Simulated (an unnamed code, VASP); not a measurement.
# MoS2: VASP beside the unnamed code

Wanted: the spread between two codes on one cell, functional and k mesh. The cell is taken from a series of runs on this material, whose earlier steps may have relaxed, scaled, displaced or heated it; both programs get it as it stands.

Main program and level: unnamed code; plane waves, with VASP 6.6.1 beside it; HSE06, spin-orbit coupling.

**1. The starting structure**

It takes space group P6_3/mmc (No. 194, hexagonal). The conventional cell has a = 3.169 Å, b = 3.169 Å, c = 12.324 Å, α = 90.00°, β = 90.00°, γ = 120.00°. Mo has 6 S at 2.41 Å nearest. Nearest to S lie 3 Mo at 2.41 Å. Farther neighbours and most contacts between anions are not listed.

**2. VASP: single point, HSE06, spin-orbit coupling**

A single point takes one fixed geometry, so differences don't come from the geometry; what else differs is listed under the comparison.

Lines of VASP's logs that name or quote its potential files are left out.

The run reads the wave functions of an earlier VASP run, which isn't shown here.

File INCAR:

```
SYSTEM = MoS2
PREC = Accurate
ENCUT = 400
EDIFF = 1E-06
NELM = 100
ISMEAR = -1
SIGMA = 0.02
LREAL = .FALSE.
ALGO = Normal
LHFCALC = .TRUE.
AEXX = 0.25
GGA = PE
HFSCREEN = 0.208
LASPH = .TRUE.
LNONCOLLINEAR = .TRUE.
MAGMOM = 0 0 0 0 0 0 0 0 0 0 0 0 0 0 0 0 0 0
NBANDS = 64
GGA_COMPAT = .FALSE.
LSORBIT = .TRUE.
LMAXMIX = 4
PRECFOCK = Fast
LORBIT = 11
LWAVE = .FALSE.
LCHARG = .FALSE.
KPAR = 8
NCORE = 2
ISIF = 2
```

File POSCAR:

```
MoS2
1.0
    3.1690000000      0.0000000000      0.0000000000
   -1.5845000000      2.7444345046      0.0000000000
    0.0000000000      0.0000000000     12.3240000000
Mo S
2 4
Direct
    0.3333333333      0.6666666667      0.2500000000
    0.6666666667      0.3333333333      0.7500000000
    0.3333333333      0.6666666667      0.6230000000
    0.6666666667      0.3333333333      0.1230000000
    0.3333333333      0.6666666667      0.8770000000
    0.6666666667      0.3333333333      0.3770000000
```

File KPOINTS:

```
Automatic mesh
0
Gamma
6 6 2
0 0 0
```

PAW data sets: Mo_sv and S (PBE family, release 64).

On the command line:

```console
mpirun -np 16 vasp_ncl
```

Numbers of over 12 decimals in the logs are rounded to 6 here.

The log of the run:

```text
[banner, memory and clock lines left out]
running   16 mpi-ranks, on    1 nodes
 distrk:  each k-point on    2 cores,    8 groups
 distr:  one band on    2 cores,    1 groups

 POSCAR found type information on POSCAR MoS
 POSCAR found :  2 types and       6 ions
 LDA part: xc-table for (Slater+PW92), standard interpolation
 found WAVECAR, reading the header
 POSCAR, INCAR and KPOINTS ok, starting setup
 FFT: planning ... GRIDC
 FFT: planning ... GRID_SOFT
 FFT: planning ... GRID
 reading WAVECAR
 the WAVECAR file was read successfully
 initial charge from wavefunction
 entering main loop
       N       E                     dE             d eps       ncg     rms          rms(c)
DAV:   1    -0.524820725303E+02   -0.52482E+02   -0.12052E+00  1824   0.668E+00    0.372E+00
DAV:   2    -0.524404289834E+02    0.41644E-01   -0.16528E-01  1800   0.326E+00    0.211E+00
DAV:   3    -0.524466037764E+02   -0.61748E-02   -0.29154E-02  1960   0.950E-01    0.921E-01
DAV:   4    -0.524430138676E+02    0.35899E-02   -0.74316E-03  1880   0.563E-01    0.450E-01
DAV:   5    -0.524434628484E+02   -0.44898E-03   -0.28082E-03  2008   0.230E-01    0.261E-01
DAV:   6    -0.524432944990E+02    0.16835E-03   -0.54442E-04  1936   0.171E-01    0.161E-01
DAV:   7    -0.524433225044E+02   -0.28005E-04   -0.89001E-05  2104   0.474E-02    0.767E-02
DAV:   8    -0.524433120511E+02    0.10453E-04   -0.32147E-05  1952   0.414E-02    0.366E-02
DAV:   9    -0.524433143222E+02   -0.22710E-05   -0.59326E-06  1856   0.117E-02    0.220E-02
DAV:  10    -0.524433144615E+02   -0.13936E-06   -0.16853E-06  1512   0.901E-03
   1 F= -.52443314E+02 E0= -.52443314E+02  d E =-.742690E-11  mag=    -0.0000     0.0000     0.0000
```

OUTCAR, selected parts (step 2):

```text
ion  position               nearest neighbor table
   1  0.333  0.667  0.250-   4 2.41   6 2.41   4 2.41   6 2.41   4 2.41   6 2.41
   2  0.667  0.333  0.750-   3 2.41   5 2.41   3 2.41   5 2.41   3 2.41   5 2.41
   3  0.333  0.667  0.623-   2 2.41   2 2.41   2 2.41
   4  0.667  0.333  0.123-   1 2.41   1 2.41   1 2.41
   5  0.333  0.667  0.877-   2 2.41   2 2.41   2 2.41
   6  0.667  0.333  0.377-   1 2.41   1 2.41   1 2.41

  LATTYP: Found a hexagonal cell.
 ALAT       =     3.1690000000
 C/A-ratio  =     3.8889239508

 Subroutine GETGRP returns: Found 24 space group operations
 (whereof 12 operations were pure point group operations)

The static configuration has the point symmetry D_3d.
 The point group associated with its full space group is D_6h.

 Found     14 irreducible k-points:

   k-points           NKPTS =     14   k-points in BZ     NKDIM =     72   number of bands    NBANDS=     64

   dimension x,y,z NGX =    24 NGY =   24 NGZ =   80
   dimension x,y,z NGXF=    48 NGYF=   48 NGZF=  160

   ENCUT  =  400.0 eV  29.40 Ry    5.42 a.u.   5.17  5.17 20.10*2*pi/ulx,y,z

   NELECT =      52.0000    total number of electrons

 k-points in reciprocal lattice and weights: Automatic mesh
   0.00000000  0.00000000  0.00000000       0.014
   0.16666667 -0.00000000  0.00000000       0.083
   0.33333333 -0.00000000  0.00000000       0.083
   0.50000000 -0.00000000  0.00000000       0.042
   0.16666667  0.16666667  0.00000000       0.083
   0.33333333  0.16666667  0.00000000       0.167
   0.33333333  0.33333333  0.00000000       0.028
   0.00000000  0.00000000  0.50000000       0.014
   0.16666667 -0.00000000  0.50000000       0.083
[...]
0.33333333  0.16666667  0.50000000       0.167
   0.33333333  0.33333333  0.50000000       0.028

  exchange ACFDT corr.  =         0.00000000  see jH, gK, PRB 81, 115126

 average (electrostatic) potential at core
       1 -69.5917       2 -69.5917       3 -80.9610       4 -80.9610       5 -80.9610
       6 -80.9610

 E-fermi :   7.5298

 k-point     1 :       0.0000    0.0000    0.0000
  band No.  band energies     occupation
    ...
     48       5.6869      1.00000
     49       5.8692      1.00000
     50       5.8692      1.00000
     51       7.1052      1.00000
     52       7.1052      1.00000
     53       9.8802      0.00000
     54       9.8802      0.00000
     55       9.9128      0.00000
     56       9.9128      0.00000
     57       9.9578      0.00000
    ...

 k-point     2 :       0.1667   -0.0000    0.0000
  band No.  band energies     occupation
    ...
     48       5.7101      1.00000
     49       5.8003      1.00000
     50       5.8003      1.00000
     51       6.2627      1.00000
     52       6.2627      1.00000
     53       9.2295      0.00000
     54       9.2295      0.00000
     55       9.6098      0.00000
     56       9.6098      0.00000
     57       9.6873      0.00000
    ...

 k-point     3 :       0.3333   -0.0000    0.0000
  band No.  band energies     occupation
    ...
     48       4.8956      1.00000
     49       5.1396      1.00000
     50       5.1396      1.00000
     51       5.3960      1.00000
     52       5.3960      1.00000
     53       9.0941      0.00000
     54       9.0941      0.00000
     55       9.2314      0.00000
     56       9.2314      0.00000
     57       9.3905      0.00000
    ...

  Total       -2.1996412     -2.1996412     -2.1739749     -0.0000000      0.0000000      0.0000000
  in kB      -32.8802897    -32.8802897    -32.4966291     -0.0000000      0.0000000      0.0000000
  external PRESSURE =     -32.7524028 kB  Pullay stress =       0.0000000 kB

  energy-cutoff  :      400.00
  volume of cell :      107.18
      direct lattice vectors                 reciprocal lattice vectors
     3.169000000  0.000000000  0.000000000     0.315556958  0.182186895  0.000000000
    -1.584500000  2.744434505  0.000000000     0.000000000  0.364373789  0.000000000
     0.000000000  0.000000000 12.324000000     0.000000000  0.000000000  0.081142486

 POSITION                                       TOTAL-FORCE (eV/Angst)
 -----------------------------------------------------------------------------------
     -0.00000      1.82962      3.08100         0.000000     -0.000000      0.000000
      1.58450      0.91481      9.24300        -0.000000      0.000000      0.000000
     -0.00000      1.82962      7.67785         0.000000      0.000000      0.615943
      1.58450      0.91481      1.51585        -0.000000     -0.000000      0.615943
     -0.00000      1.82962     10.80815         0.000000      0.000000     -0.615943
      1.58450      0.91481      4.64615        -0.000000     -0.000000     -0.615943
 -----------------------------------------------------------------------------------
    total drift:                                0.000002     -0.000000     -0.000020

  FREE ENERGIE OF THE ION-ELECTRON SYSTEM (eV)
  ---------------------------------------------------
  free  energy   TOTEN  =       -52.4433144615 eV

  energy  without entropy=      -52.4433144615  energy(sigma->0) =      -52.44331446

 Spin-Orbit-Coupling matrix elements
 Ion:    1  E_soc:     -0.1892995
 Ion:    2  E_soc:     -0.1892996
 Ion:    3  E_soc:     -0.0022888
 Ion:    4  E_soc:     -0.0022888
 Ion:    5  E_soc:     -0.0022888
 Ion:    6  E_soc:     -0.0022888

 total charge
# of ion       s       p       d       tot
------------------------------------------
    1        2.292   6.233   3.885  12.410
    2        2.292   6.233   3.885  12.410
    3        1.360   2.346   0.000   3.705
    4        1.360   2.346   0.000   3.705
    5        1.360   2.346   0.000   3.705
    6        1.360   2.346   0.000   3.705
--------------------------------------------------
tot         10.022  21.847   7.771  39.640

 magnetization (x)
# of ion       s       p       d       tot
------------------------------------------
    1        0.000   0.000  -0.000  -0.000
    2        0.000   0.000   0.000   0.000
    3        0.000  -0.000   0.000  -0.000
    4        0.000   0.000   0.000   0.000
    5        0.000  -0.000   0.000  -0.000
    6        0.000   0.000   0.000   0.000
--------------------------------------------------
tot          0.000  -0.000  -0.000  -0.000

 magnetization (y)
# of ion       s       p       d       tot
------------------------------------------
    1        0.000   0.000   0.000   0.000
    2        0.000  -0.000   0.000   0.000
    3       -0.000   0.000   0.000  -0.000
    4        0.000   0.000   0.000   0.000
    5        0.000   0.000   0.000   0.000
    6        0.000   0.000   0.000   0.000
--------------------------------------------------
tot          0.000   0.000   0.000   0.000

 magnetization (z)
# of ion       s       p       d       tot
------------------------------------------
    1        0.000   0.000   0.000   0.000
    2        0.000   0.000   0.000   0.000
    3        0.000   0.000   0.000   0.000
    4        0.000   0.000   0.000   0.000
    5        0.000   0.000   0.000   0.000
    6        0.000   0.000   0.000   0.000
--------------------------------------------------
tot          0.000   0.000   0.000   0.000

[... 3 further parts left out ...]
```

This run has no spin polarisation, so a moment on Mo, if there is one, isn't seen.

[end of part 1 of 2]

[Lines on the potential files, build, host, timing and source positions are cut from VASP's logs without a mark.]

[Logs are printed without paths, hosts, clocks, repeated set-up lines and the standing remarks that a program may print on its own settings, such as how far it seeks lower states.]

[Hosts, paths, dates, database ids (printed as entryN), source tags and the programs' standing remarks are cut or masked in the printed files.]

[VASP runs that did not converge can be left out without a line of their own.]
